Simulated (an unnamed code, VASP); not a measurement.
## YSb in two plane-wave programs

One calculation is typed for both programs; each brings its own data sets and cutoff. How far apart do they land?

Program: the unnamed code. Level of theory: plane waves, with VASP 6.6.1 beside it; band structure at HSE06, spin-orbit coupling. Results are calculated unless marked as measured.

## Step 1: Set-up

It takes space group Fm-3m (No. 225, cubic). Conventional cell: a = 6.165 Å, b = 6.165 Å, c = 6.165 Å, α = 90.00°, β = 90.00°, γ = 90.00°. Nearest to Sb lie 6 Y at 3.08 Å. Nearest to Y lie 6 Sb at 3.08 Å. Farther neighbours are not listed.

Structure file:

```cif
data_structure
_symmetry_space_group_name_H-M 'Fm-3m'
_symmetry_Int_Tables_number 225
_cell_length_a 6.1645
_cell_length_b 6.1645
_cell_length_c 6.1645
_cell_angle_alpha 90.000
_cell_angle_beta 90.000
_cell_angle_gamma 90.000
_cell_volume 234.26
loop_
_atom_site_label
_atom_site_type_symbol
_atom_site_symmetry_multiplicity
_atom_site_Wyckoff_symbol
_atom_site_fract_x
_atom_site_fract_y
_atom_site_fract_z
_atom_site_occupancy
Sb1 Sb 4 a 0.00000 0.00000 0.00000 1
Y1 Y 4 b 0.50000 0.00000 0.00000 1
```

## Step 2: unnamed code: band structure, HSE06, spin-orbit coupling

The unnamed code runs on its fully relativistic PAW (standard-fr) files.

The same path points are solved in both programs, so levels can be compared one by one.

Contents of input.yaml:

```yaml
crystal:
  lattice:
    - [0.0, 3.08225, 3.08225]
    - [3.08225, 0.0, 3.08225]
    - [3.08225, 3.08225, 0.0]
  atoms:
    - { symbol: Sb, position: [0.0, 0.0, 0.0] }
    - { symbol: "Y", position: [0.5, 0.5, 0.5] }
hamiltonian:
  xc: { exchange: pbe, correlation: pbe, exx: { coeff: 0.25, omega: 0.2 } }
  pseudopotentials: { kind: paw_fr }
magnetization:
  noncollinear: true
  spin_orbit: true
kpoints:
  mp_grid: { grid: [4, 4, 4] }
  band_path:
    path:
      - [0.0, 0.0, 0.0]
      - [0.5, 0.0, 0.5]
      - [0.5, 0.22222, 0.72222]
      - [0.40278, 0.34722, 0.75]
      - [0.125, 0.125, 0.25]
      - [0.27778, 0.27778, 0.27778]
      - [0.55556, 0.38889, 0.55556]
      - [0.58333, 0.25, 0.66667]
      - [0.5, 0.30556, 0.69444]
      - [0.48611, 0.48611, 0.52778]
      - [0.625, 0.25, 0.625]
      - [0.5, 0.0, 0.5]
    npoints: 1
scf:
  occupations: { method: gaussian, width: 0.03 }
  n_extra_bands: 14
output:
  forces: true
  stress: true
  eigenvalues: true
```

The run is started by

```console
> dft run input.yaml --threads 4 --pin off --max-ram 9216MiB --backend cpu --events-out ev --progress --plain --runs-dir out
```

Numbers of over 12 decimals in the logs are rounded to 6 here.

Log:

```text
Warning: output.stress: scf.convergence.dr2_threshold = 1e-7 eV (the SCF's general default) is looser than the 2e-10 eV advised for a printed stress (1e-10 eV for each atom of the cell: 2). What an SCF threshold leaves in a stress goes as its square root, and in the free energy as the threshold itself, and one threshold admits the most on a small cell: [figures from the program's tests cut] Set scf.convergence.dr2_threshold to 2e-10 eV or tighter. The threshold is an SCF's pass mark: one that does not reach it within its budget of iterations ends unconverged, or closes short of it on a stop that the run arms, and scf.convergence.dr2_threshold's page says what that costs each kind of run
Warning: output.stress: scf.exx.energy_threshold = 1e-6 eV is looser than the 2e-8 eV advised for a stress under a hybrid functional (1e-8 eV for each atom of the cell: 2). Every SCF of the exchange loop can meet its threshold on dr2 while the loop round them stops early: no threshold on dr2 bounds what that leaves in the stress. Set scf.exx.energy_threshold to 2e-8 eV or tighter. The threshold is the loop's pass mark: a loop that does not reach it within its budget of cycles ends unconverged, and scf.exx.energy_threshold's page has the law
scf.n_extra_bands = 14 over 26 filled bands (N_el = 26.0): the run solves 40 bands
Engine: dft, aarch64-unknown-linux-gnu
Pseudopotentials: kind: paw_fr
Pseudopotential: Sb, paw_fr, valence charge 15, recommended cutoff 420 eV (normal), Sb.paw#standard-fr
Pseudopotential: Y, paw_fr, valence charge 11, recommended cutoff 420 eV (normal), Y.paw#standard-fr
Functional definition: unnamed
  parameter a_1 = 0.25
  parameter omega_1 = 0.2/angstrom
  exchange = pbe_x + (-a_1)*pbe_x_sr(omega_1) + a_1*exact_x_sr(omega_1)
  correlation = pbe_c
non-collinear run that drives no moment, with spin-orbit: no starting moment large enough to seed its density (crystal.atoms[].spin), no starting occupations that ask for one, no magnetisation constraint and no magnetic field, so the semilocal B_xc is pinned to zero
Crystal: 2 atoms, lattice volume = 58.564 Å³
Basis set: ecut = 420 eV, 1139 PW (Γ), exchange–correlation on 60×60×60 points (8 copies of the dense FFT grid, shifted against one another)
Bands: 40, of which v1, the nominal top of the filled ones, is band 26 counted from 1 (25 counted from 0)
Symmetry: 48 space group operations + 48 with time reversal
Magnetic group: BNS 225.117 (UNI 1619), of the structure as read, at distance tolerance 3.9e-5 Å
k-points: 8 of 64
Projection manifold: j_resolved (fully-relativistic pseudo-atomic orbitals)
Non-local potential: Sb, projectors of the file, l = 0: 2, l = 1: 4, l = 2: 4, l = 3: 4
Non-local potential: Y, projectors of the file, l = 0: 3, l = 1: 4, l = 2: 4, l = 3: 2
PAW form: soft (Blöchl's): semilocal exchange-correlation on the pseudo side does not see the compensation charge
PAW frozen core: Sb, regenerated for the run's functional, and the local potential with it (the file was generated under x = pbe(κ = 0.804, μ = 0.219515), c = pbe(β = 0.066725))
PAW frozen core: Y, regenerated for the run's functional, and the local potential with it (the file was generated under x = pbe(κ = 0.804, μ = 0.219515), c = pbe(β = 0.066725))
PAW one-centre angular grid: Sb, 590 points (default); XC on 160 Gauss nodes
PAW one-centre angular grid: Y, 590 points (default); XC on 64 Gauss nodes
Initial density: superposition of atomic densities (chi_scale 0.1, normalization cell, long waves kept (reshape's long-wave potential 0.00 eV rms))
Initial wavefunctions: pseudopotential atomic-orbital guess
Functional: x = pbe(κ = 0.804, μ = 0.219515), c = pbe(β = 0.066725), warm-up for x = pbe(κ = 0.804, μ = 0.219515) + 0.25 (exact − pbe) at short range (hse, ω = 0.2 Å⁻¹), c = pbe(β = 0.066725)
SCF iter   1: F=—  HF=-10338.712662 eV  |F-HF|=—  |Δ(HF+E_count)|=         —  Δρ=2.80e-2  dr2=5.03e-1  dr2_m=0.00e0 (ungated)  ethr=1.00e-1  |M|=0.00e0 ∫|m|=0.00e0 μB  |m|>n=0.0e0 m-floor=0.0e0 τ_xc=0.0e0  β_m=0.30  ⟨swp⟩=5.8  Hψ=1088  notcnv=0
preconditioner: auto → none  [insulator: Δε(μ)=0.279 eV  Ē_g=7.678 eV  σ=0.030 eV  W_gap=1.00  n_scr=14 (ndim 8)  ℏωp=13.7 eV  f_vac=0.000  D(μ)=0.00/eV (n_scr^D=0)]
SCF iter   2: F=—  HF=-10338.605871 eV  |F-HF|=—  |Δ(HF+E_count)|=   1.07e-1  Δρ=1.57e-2  dr2=1.01e-1  dr2_m=0.00e0 (ungated)  ethr=1.94e-3  |M|=0.00e0 ∫|m|=0.00e0 μB  |m|>n=0.0e0 m-floor=0.0e0 τ_xc=0.0e0  β_m=0.39  ⟨swp⟩=4.0  Hψ=884  notcnv=0  defer=2
SCF iter   3: F=—  HF=-10338.612685 eV  |F-HF|=—  |Δ(HF+E_count)|=   6.81e-3  Δρ=7.56e-3  dr2=2.03e-2  dr2_m=0.00e0 (ungated)  ethr=3.90e-4  |M|=0.00e0 ∫|m|=0.00e0 μB  |m|>n=0.0e0 m-floor=0.0e0 τ_xc=0.0e0  β_m=0.58  ⟨swp⟩=3.0  Hψ=674  notcnv=0
iter 4 solved again at ethr=1.67e-6 eV; its pass at ethr=7.82e-5 eV (dr2=4.35e-4 eV) is discarded
SCF iter   4: F=—  HF=-10338.621703 eV  |F-HF|=—  |Δ(HF+E_count)|=   9.02e-3  Δρ=9.46e-4  dr2=4.63e-4  dr2_m=0.00e0 (ungated)  ethr=1.67e-6  |M|=0.00e0 ∫|m|=0.00e0 μB  |m|>n=0.0e0 m-floor=0.0e0 τ_xc=0.0e0  β_m=0.62  ⟨swp⟩=4.4  Hψ=1438  notcnv=0  defer=4
[...]
Frozen-core exchange: fock
iter 1 solved again at ethr=1.19e-4 eV; its pass at ethr=1.00e-1 eV (dr2=3.08e-2 eV) is discarded
SCF iter   1: F=—  HF=-10339.588033 eV  |F-HF|=—  |Δ(HF+E_count)|=         —  Δρ=5.25e-3  dr2=3.64e-2  dr2_m=0.00e0 (ungated)  ethr=1.19e-4  |M|=0.00e0 ∫|m|=0.00e0 μB  |m|>n=0.0e0 m-floor=0.0e0 τ_xc=0.0e0  β_m=0.30  ⟨swp⟩=4.8  Hψ=1476  notcnv=0
preconditioner: auto → none  [insulator: Δε(μ)=0.271 eV  Ē_g=9.218 eV  σ=0.030 eV  W_gap=1.00  n_scr=14 (ndim 8)  ℏωp=13.7 eV  f_vac=0.000  D(μ)=0.00/eV (n_scr^D=0)]
SCF iter   2: F=—  HF=-10339.576561 eV  |F-HF|=—  |Δ(HF+E_count)|=   1.15e-2  Δρ=2.60e-3  dr2=5.96e-3  dr2_m=0.00e0 (ungated)  ethr=1.19e-4  |M|=0.00e0 ∫|m|=0.00e0 μB  |m|>n=0.0e0 m-floor=0.0e0 τ_xc=0.0e0  β_m=0.39  ⟨swp⟩=3.2  Hψ=740  notcnv=0  defer=2
SCF iter   3: F=—  HF=-10339.574827 eV  |F-HF|=—  |Δ(HF+E_count)|=   1.73e-3  Δρ=1.08e-3  dr2=8.77e-4  dr2_m=0.00e0 (ungated)  ethr=2.02e-5  |M|=0.00e0 ∫|m|=0.00e0 μB  |m|>n=0.0e0 m-floor=0.0e0 τ_xc=0.0e0  β_m=0.62  ⟨swp⟩=3.2  Hψ=782  notcnv=0  defer=2
SCF iter   4: F=—  HF=-10339.580062 eV  |F-HF|=—  |Δ(HF+E_count)|=   5.24e-3  Δρ=5.55e-4  dr2=2.96e-4  dr2_m=0.00e0 (ungated)  ethr=1.19e-6  |M|=0.00e0 ∫|m|=0.00e0 μB  |m|>n=0.0e0 m-floor=0.0e0 τ_xc=0.0e0  β_m=0.62  ⟨swp⟩=4.2  Hψ=870  notcnv=0
SCF iter   5: F=—  HF=-10339.579965 eV  |F-HF|=—  |Δ(HF+E_count)|=   9.76e-5  Δρ=4.82e-5  dr2=9.61e-6  dr2_m=0.00e0 (ungated)  ethr=1.08e-6  |M|=0.00e0 ∫|m|=0.00e0 μB  |m|>n=0.0e0 m-floor=0.0e0 τ_xc=0.0e0  β_m=0.64  ⟨swp⟩=3.0  Hψ=566  notcnv=0
SCF iter   6: F=-10339.580034 eV  HF=-10339.580037 eV  |F-HF|=2.59e-6  |Δ(HF+E_count)|=   7.17e-5  Δρ=6.88e-5  dr2=4.11e-6  dr2_m=0.00e0 (ungated)  ethr=3.52e-9  |M|=0.00e0 ∫|m|=0.00e0 μB  |m|>n=0.0e0 m-floor=0.0e0 τ_xc=0.0e0  ⟨swp⟩=4.9  Hψ=1010  notcnv=0  defer=4
SCF 2 stopped early in 6 iterations: F = -10339.580034 eV  dr2 = 4.11e-6
hybrid outer 1: dexx = +5.903e-3 eV, tail = 2.59e-5 eV
Projection manifold: j_resolved (fully-relativistic pseudo-atomic orbitals)
Exchange kernel: α = 0.2500, screened, ω = 0.2000 Å⁻¹, Wigner–Seitz truncation, v(0) = 1115.6682 eV·Å³, q-mesh 4×4×4, nearest image of the exchange supercell L = 17.44 Å, pair-density grid 18×18×18, without the augmentation charges, whose exchange is taken in its separable form by FFT convolution over the k-point mesh (sized by the pseudopotential files, 24×24×24 at the most), smooth part of the exact exchange by density-matrix convolution
Frozen-core exchange: fock
SCF iter   1: F=—  HF=-10339.580003 eV  |F-HF|=—  |Δ(HF+E_count)|=         —  Δρ=5.06e-5  dr2=1.89e-6  dr2_m=0.00e0 (ungated)  ethr=4.98e-7  |M|=0.00e0 ∫|m|=0.00e0 μB  |m|>n=0.0e0 m-floor=0.0e0 τ_xc=0.0e0  β_m=0.30  ⟨swp⟩=4.9  Hψ=738  notcnv=0
preconditioner: auto → none  [insulator: Δε(μ)=0.342 eV  Ē_g=9.122 eV  σ=0.030 eV  W_gap=1.00  n_scr=14 (ndim 8)  ℏωp=13.7 eV  f_vac=0.000  D(μ)=0.00/eV (n_scr^D=0)]
SCF iter   2: F=—  HF=-10339.580003 eV  |F-HF|=—  |Δ(HF+E_count)|=   5.26e-7  Δρ=3.28e-5  dr2=1.53e-7  dr2_m=0.00e0 (ungated)  ethr=6.06e-9  |M|=0.00e0 ∫|m|=0.00e0 μB  |m|>n=0.0e0 m-floor=0.0e0 τ_xc=0.0e0  β_m=0.57  ⟨swp⟩=3.2  Hψ=588  notcnv=0
SCF iter   3: F=—  HF=-10339.580003 eV  |F-HF|=—  |Δ(HF+E_count)|=   7.59e-8  Δρ=9.16e-6  dr2=1.89e-8  dr2_m=0.00e0 (ungated)  ethr=5.09e-10  |M|=0.00e0 ∫|m|=0.00e0 μB  |m|>n=0.0e0 m-floor=0.0e0 τ_xc=0.0e0  β_m=0.57  ⟨swp⟩=3.5  Hψ=644  notcnv=0  defer=4
SCF iter   4: F=-10339.580003 eV  HF=-10339.580003 eV  |F-HF|=8.35e-10  |Δ(HF+E_count)|=   4.23e-9  Δρ=2.26e-6  dr2=1.40e-9  dr2_m=0.00e0 (ungated)  ethr=5.65e-11  |M|=0.00e0 ∫|m|=0.00e0 μB  |m|>n=0.0e0 m-floor=0.0e0 τ_xc=0.0e0  ⟨swp⟩=3.4  Hψ=772  notcnv=0  defer=2
SCF 3 converged in 4 iterations: F = -10339.580003 eV  dr2 = 1.40e-9
  Residual-converged pass: ⟨swp⟩=2.6  Hψ=526  notcnv=0  max |occ|·‖R‖ = 2.4e-6 eV (tolerance 2.4e-6 eV)  dr2=1.38e-9  dr2_m=0.00e0 (ungated)  dr2_onsite=2.07e-10  max |Δocc| = 3.7e-23
hybrid outer 2: dexx = +1.887e-7 eV, tail = 7.50e-9 eV, Δε = 2.35e-3 eV (about 6.65e-5 eV left of the loop's levels)
NSCF: frozen V_eff on 12 k-points
hybrid SCF converged: 2 outer / 10 inner (+7 warm-up), last move |dexx| = 1.89e-7 eV, tail = 7.50e-9 eV
Magnetization: |M| = 0.0000 μB,  M = (+0.0000, +0.0000, +0.0000) μB
Absolute magnetization: 0.0000 μB (∫|m|)
  site 0: m = (+0.0000, +0.0000, +0.0000) μB, |m| = 0.0000 μB  (R = 1.27 Å)
  site 1: m = (+0.0000, +0.0000, +0.0000) μB, |m| = 0.0000 μB  (R = 1.27 Å)
Free energy (F): -10339.580003 eV
Frozen-core exchange: fock
Harris-Foulkes:  -10339.580003 eV  (|F-HF|=8.35e-10)
Internal energy: -10339.580003 eV  (E = F + TS)
E sigma→0 (E₀):  -10339.580003 eV
Fermi energy:    10.002026 eV
--- Per-component energies (eV) ---
  E_band       = -316.530354
  E_kinetic    = 512.767184
  E_local      = -2199.539125  (includes V_loc(G=0)·N_el)
  E_nonlocal   = 412.551701
  E_hartree    = 928.076562
  E_xc         = -250.496076
  E_vxc        = -236.786658  (∫ρ·V_xc dr)
  E_exx        = -68.130327  (= α·E_x^exact, valence–valence)
  E_paw        = -7401.666008  (= ΣΔE_a)
  E_vpaw       = -525.415696  (= ΣTr[D̂ρ^β])
  E_aug_tail   = 0.000001  (compensation charges beyond the density's cutoff)
  E_ewald      = -2272.798895
  E_core_change = -0.345019  (= ΣΔE_core)
  E_smearing   = -0.000000  (= −TS)
  E_closure    = -0.000000  (closes the sum)
  Σ components = -10339.580003   (vs F -10339.580003, Δ=-1.82e-12)
--- Forces (eV/Å), atoms counted from 1 ---
  atom   1  Sb    -0.00000000     0.00000000    -0.00000000
  atom   2  Y      0.00000000    -0.00000000     0.00000000
  max |Σ_I F_I| component: 3.89e-29 eV/Å
--- Stress (GPa, compression-positive) ---
        0.710722      -0.000000       0.000000
       -0.000000       0.710722       0.000000
       -0.000000      -0.000000       0.710722
  P = ⅓ Tr σ = 0.7107 GPa (7.107 kbar)
--- Band table (eV; the first three rows and the last of 8) ---
  k-point 0: bands = [... 22 lower, 11.0548, 11.0548, 11.0548, 11.0548, 11.6359, 11.6359, 11.6359, 11.6359, ... 10 higher]
  k-point 1: bands = [... 22 lower, 8.6770, 8.6770, 8.9751, 8.9751, 12.4079, 12.4079, 12.4994, 12.4994, ... 10 higher]
  k-point 2: bands = [... 22 lower, 7.7904, 7.7904, 8.0822, 8.0822, 13.7456, 13.7456, 13.7781, 13.7781, ... 10 higher]
  k-point 7: bands = [... 22 lower, 7.2477, 7.2477, 7.5042, 7.5042, 12.9408, 12.9408, 13.0452, 13.0452, ... 10 higher]
```

The job ended after 1.7 min (4 threads of Arm Neoverse V2, shared host; peak memory 1.3 GiB; 6.1 min of CPU time).

Reading the cycles: dr2 is the Hartree energy of the density residual (eV), the measure of convergence; HF is the Harris–Foulkes estimate of the energy, which meets the free energy F at convergence.

[end of part 1 of 2]

[Lines on the potential files, build, host, timing and source positions are cut from VASP's logs without a mark.]

[Logs are printed without paths, hosts, clocks, repeated set-up lines and the standing remarks that a program may print on its own settings, such as how far it seeks lower states.]

[Hosts, paths, dates, database ids (printed as entryN), source tags and the programs' standing remarks are cut or masked in the printed files.]
